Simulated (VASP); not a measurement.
# SrIr2 (Fd-3m) in VASP: notebook, part 2 of 3

VASP 6.6.1.

### Step 3. Single point, r2SCAN (20.14 Å³/atom)

This run uses another cell than the first one, of 20.14 Å³/atom.

Input file POSCAR:

```
SrIr2
1.0
    0.0000000000      3.9238288145      3.9238288145
    3.9238288145      0.0000000000      3.9238288145
    3.9238288145      3.9238288145      0.0000000000
Sr Ir
2 4
Direct
    0.0000000000      0.0000000000      0.0000000000
    0.2500000000      0.2500000000      0.2500000000
    0.6250000000      0.6250000000      0.6250000000
    0.1250000000      0.6250000000      0.6250000000
    0.6250000000      0.6250000000      0.1250000000
    0.6250000000      0.1250000000      0.6250000000
```

Input file INCAR.step1:

```
PREC     = Accurate       # precision mode
ENCUT    = 520            # plane-wave cutoff, eV
ISMEAR   = 0              # smearing method
SIGMA    = 0.1            # smearing width, eV
LREAL    = False          # projectors in reciprocal space
LASPH    = True           # aspherical terms in the spheres
NELM     = 60             # most SCF steps
NBANDS   = 37             # bands
GGA      = PE             # functional
ALGO     = Normal         # electronic algorithm
EDIFF    = 1E-4           # SCF threshold, eV
LWAVE    = True           # write WAVECAR
LCHARG   = False          # write CHGCAR
```

Input file INCAR.step2:

```
PREC     = Accurate       # precision mode
ENCUT    = 520            # plane-wave cutoff, eV
EDIFF    = 1E-7           # SCF threshold, eV
ISMEAR   = 0              # smearing method
SIGMA    = 0.1            # smearing width, eV
LREAL    = False          # projectors in reciprocal space
LASPH    = True           # aspherical terms in the spheres
NELM     = 60             # most SCF steps
ALGO     = Normal         # electronic algorithm
ISIF     = 2              # what is computed and relaxed
LWAVE    = False          # write WAVECAR
LCHARG   = True           # write CHGCAR
METAGGA  = R2SCAN         # meta-GGA
LMIXTAU  = True         
LELF     = True           # ELF
LVHAR    = True         
NBANDS   = 37             # bands
ISTART   = 1
```

Input file KPOINTS:

```
regular mesh
0
Gamma
  8 8 8
```

Potentials or basis: VASP PAW PBE potentials, release 64 (Sr_sv, Ir).

Run with:

```sh
$ cat potpaw_PBE.64/Sr_sv/POTCAR potpaw_PBE.64/Ir/POTCAR > POTCAR
$ cp INCAR.step1 INCAR
$ mpirun -np 1 vasp_std > vasp.out
$ cp INCAR.step2 INCAR
$ mpirun -np 1 vasp_std > vasp.out
```

OUTCAR:

```text
PREC = Accurate
   ENCUT = 520
   EDIFF = 1E-7
   ISMEAR = 0
   LREAL = False
   LASPH = True
   NELM = 60
   ISIF = 2
   METAGGA = R2SCAN
   ISTART = 1

 ion  position               nearest neighbor table
   1  0.000  0.000  0.000-   3 3.25   5 3.25   6 3.25   3 3.25   4 3.25   5 3.25   3 3.25   4 3.25
                             6 3.25   4 3.25   5 3.25   6 3.25   2 3.40   2 3.40   2 3.40   2 3.40
   2  0.250  0.250  0.250-   4 3.25   5 3.25   6 3.25   3 3.25   4 3.25   6 3.25   3 3.25   4 3.25
                             5 3.25   3 3.25   5 3.25   6 3.25   1 3.40   1 3.40   1 3.40   1 3.40
   3  0.625  0.625  0.625-   4 2.77   5 2.77   6 2.77   5 2.77   6 2.77   4 2.77   1 3.25   2 3.25
                             1 3.25   2 3.25   1 3.25   2 3.25
   4  0.125  0.625  0.625-   3 2.77   5 2.77   6 2.77   3 2.77   5 2.77   6 2.77   2 3.25   1 3.25
                             1 3.25   2 3.25   2 3.25   1 3.25
   5  0.625  0.625  0.125-   3 2.77   3 2.77   4 2.77   6 2.77   6 2.77   4 2.77   1 3.25   2 3.25
                             1 3.25   2 3.25   1 3.25   2 3.25
   6  0.625  0.125  0.625-   3 2.77   5 2.77   3 2.77   4 2.77   5 2.77   4 2.77   2 3.25   1 3.25
                             2 3.25   2 3.25   1 3.25   1 3.25

  LATTYP: Found a face centered cubic cell.
 ALAT       =     7.8476576290

  Lattice vectors:

[... 197 lines left out ...]
  band No.  band energies     occupation
      1     -30.2601      2.00000
      2     -30.0934      2.00000
      3     -11.9487      2.00000
      4     -11.9487      2.00000
      5     -11.9487      2.00000
      6     -11.5084      2.00000
[... 949 lines left out ...]
     36       9.6022      0.00000
     37      10.3815      0.00000

 [... further k-points ...]

------------------------ aborting loop because EDIFF is reached ----------------------------------------

  FORCE on cell =-STRESS in cart. coord.  units (eV):
  Direction    XX          YY          ZZ          XY          YZ          ZX
  --------------------------------------------------------------------------------------
  -------------------------------------------------------------------------------------
  Total       -5.6798633     -5.6798633     -5.6798633      0.0000000     -0.0000000     -0.0000000
  in kB      -75.3161847    -75.3161847    -75.3161847      0.0000000     -0.0000000     -0.0000000
  external PRESSURE =     -75.3161847 kB  Pullay stress =       0.0000000 kB

 VOLUME and BASIS-vectors are now :
 -----------------------------------------------------------------------------
  energy-cutoff  :      520.00
  volume of cell :      120.83
      direct lattice vectors                 reciprocal lattice vectors
     0.000000000  3.923828815  3.923828815    -0.127426558  0.127426558  0.127426558
     3.923828815  0.000000000  3.923828815     0.127426558 -0.127426558  0.127426558
     3.923828815  3.923828815  0.000000000     0.127426558  0.127426558 -0.127426558

 POSITION                                       TOTAL-FORCE (eV/Angst)
 -----------------------------------------------------------------------------------
      0.00000      0.00000      0.00000         0.000000     -0.000000      0.000000
      1.96191      1.96191      1.96191        -0.000000      0.000000     -0.000000
      4.90479      4.90479      4.90479         0.000000      0.000000      0.000000
      4.90479      2.94287      2.94287         0.000000      0.000000      0.000000
      2.94287      2.94287      4.90479         0.000000      0.000000      0.000000
      2.94287      4.90479      2.94287         0.000000      0.000000      0.000000
 -----------------------------------------------------------------------------------
    total drift:                                0.000000      0.000000      0.000000

  FREE ENERGIE OF THE ION-ELECTRON SYSTEM (eV)
  ---------------------------------------------------
  free  energy   TOTEN  =      -241.5754004235 eV

  energy  without entropy=     -241.5413358487  energy(sigma->0) =     -241.55836814
```

OUTCAR.step1:

```text
PREC = Accurate
   ENCUT = 520
   ISMEAR = 0
   LREAL = False
   LASPH = True
[... 1204 lines left out ...]
      4.90479      4.90479      4.90479        -0.000000      0.000000     -0.000000
      4.90479      2.94287      2.94287        -0.000000      0.000000     -0.000000
      2.94287      2.94287      4.90479        -0.000000      0.000000     -0.000000
      2.94287      4.90479      2.94287        -0.000000      0.000000     -0.000000
 -----------------------------------------------------------------------------------
    total drift:                                0.000000      0.000000      0.000000

  FREE ENERGIE OF THE ION-ELECTRON SYSTEM (eV)
  ---------------------------------------------------
  free  energy   TOTEN  =       -40.1914168646 eV

  energy  without entropy=      -40.1546267159  energy(sigma->0) =      -40.17302179
```

OSZICAR.step1:

```text
N       E                     dE             d eps       ncg     rms          rms(c)
DAV:   1     0.547810570511E+03    0.54781E+03   -0.25283E+04  2146   0.147E+03
DAV:   2     0.458076799825E+01   -0.54323E+03   -0.52243E+03  2146   0.435E+02
DAV:   3    -0.401562707888E+02   -0.44737E+02   -0.42366E+02  2970   0.112E+02
DAV:   4    -0.435958858522E+02   -0.34396E+01   -0.34150E+01  3618   0.272E+01
DAV:   5    -0.436840493241E+02   -0.88163E-01   -0.88125E-01  2969   0.325E+00    0.517E+01
DAV:   6    -0.406019388188E+02    0.30821E+01   -0.20354E+01  3107   0.275E+01    0.116E+01
DAV:   7    -0.402651632512E+02    0.33678E+00   -0.18428E+00  3005   0.881E+00    0.977E+00
DAV:   8    -0.401959875333E+02    0.69176E-01   -0.18206E-01  2829   0.231E+00    0.279E+00
DAV:   9    -0.401913641948E+02    0.46233E-02   -0.31211E-02  3444   0.122E+00    0.585E-01
DAV:  10    -0.401913487230E+02    0.15472E-04   -0.20307E-03  3003   0.267E-01    0.117E-01
DAV:  11    -0.401914168646E+02   -0.68142E-04   -0.10810E-04  1596   0.692E-02
   1 F= -.40191417E+02 E0= -.40173022E+02  d E =-.367901E-01
```

Run time: 21 min. Hardware: 1 thread of Intel Xeon 8259CL, shared host; peak memory 0.35 GiB.

Results:

```
Free energy            : -241.5754 eV
Pressure               : -7.5 GPa
Band gap on the k mesh : zero (bands 28 and 29 overlap by 1.29 eV)
```

Levels at points of the mesh, in eV from the Fermi level:
| k point | band 24 | band 25 | band 26 | band 27 | band 28 | band 29 | band 30 | band 31 | band 32 | band 33 |
| --- | --- | --- | --- | --- | --- | --- | --- | --- | --- | --- |
| (0.00, 0.00, 0.00) | -0.30 | -0.19 | -0.19 | 1.12 | 1.12 | 1.23 | 1.43 | 1.43 | 1.43 | 2.19 |
| (0.50, 0.00, 0.00) | -1.69 | -0.43 | -0.43 | -0.40 | 0.00 | 0.00 | 1.92 | 2.19 | 2.71 | 2.71 |
| (0.50, 0.50, 0.00) | -1.93 | -1.59 | -1.59 | -0.31 | -0.31 | -0.15 | -0.15 | 2.00 | 2.00 | 3.85 |

Caveat: the cell stands under tension; the PAW data sets were made with another functional, which shifts forces and pressure a little; spin-orbit coupling is left out, which moves the levels of the heavy elements.

### Step 4. Single point, r2SCAN (20.90 Å³/atom)

This run uses another cell than the first one, of 20.90 Å³/atom.

Edit POSCAR of step 3 so:

```diff
@@ -2,5 +2,5 @@
 1.0
-    0.0000000000      3.9238288145      3.9238288145
-    3.9238288145      0.0000000000      3.9238288145
-    3.9238288145      3.9238288145      0.0000000000
+    0.0000000000      3.9725770141      3.9725770141
+    3.9725770141      0.0000000000      3.9725770141
+    3.9725770141      3.9725770141      0.0000000000
 Sr Ir
```

Input file INCAR.step1:

```
ALGO = Normal ; EDIFF = 1E-4
ENCUT = 520 ; GGA = PE
ISMEAR = 0 ; LASPH = T
LCHARG = F ; LREAL = F
LWAVE = T ; NBANDS = 37
NELM = 80 ; PREC = Accurate
SIGMA = 0.1
```

Input file INCAR.step2:

```
ALGO = Normal ; EDIFF = 1E-7
ENCUT = 520 ; ISIF = 2
ISMEAR = 0 ; ISTART = 1
LASPH = T ; LCHARG = T
LELF = T ; LMIXTAU = T
LREAL = F ; LVHAR = T
LWAVE = F ; METAGGA = R2SCAN
NBANDS = 37 ; NELM = 80
PREC = Accurate ; SIGMA = 0.1
```

Input file KPOINTS:

```
k-points
0
Gamma
  8 8 8
```

Run with:

```sh
$ cat potpaw_PBE.64/Sr_sv/POTCAR potpaw_PBE.64/Ir/POTCAR > POTCAR
$ cp INCAR.step1 INCAR
$ mpirun -np 1 vasp_std > vasp.out
$ cp INCAR.step2 INCAR
$ mpirun -np 1 vasp_std > vasp.out
```

Run time: 20 min. Hardware: 1 thread of Intel Xeon 8259CL, shared host; peak memory 0.35 GiB.

Results (log left out):

* Free energy: -241.3006 eV
* Pressure: -11.7 GPa
* Band gap on the k mesh: zero (bands 28 and 29 overlap by 1.35 eV)

Levels at points of the mesh, in eV from the Fermi level:
```
           k point  band 26  band 27  band 28  band 29  band 30  band 31
(0.00, 0.00, 0.00)    -0.17     1.19     1.19     1.21     1.42     1.42
(0.50, 0.00, 0.00)    -0.41    -0.37     0.00     0.00     1.87     2.06
(0.50, 0.50, 0.00)    -1.51    -0.29    -0.29    -0.14    -0.14     1.94
```

Caveat: the cell stands under tension; the PAW data sets were made with another functional, which shifts forces and pressure a little; spin-orbit coupling is left out, which moves the levels of the heavy elements.

(Part 2 of 3 ends here.)
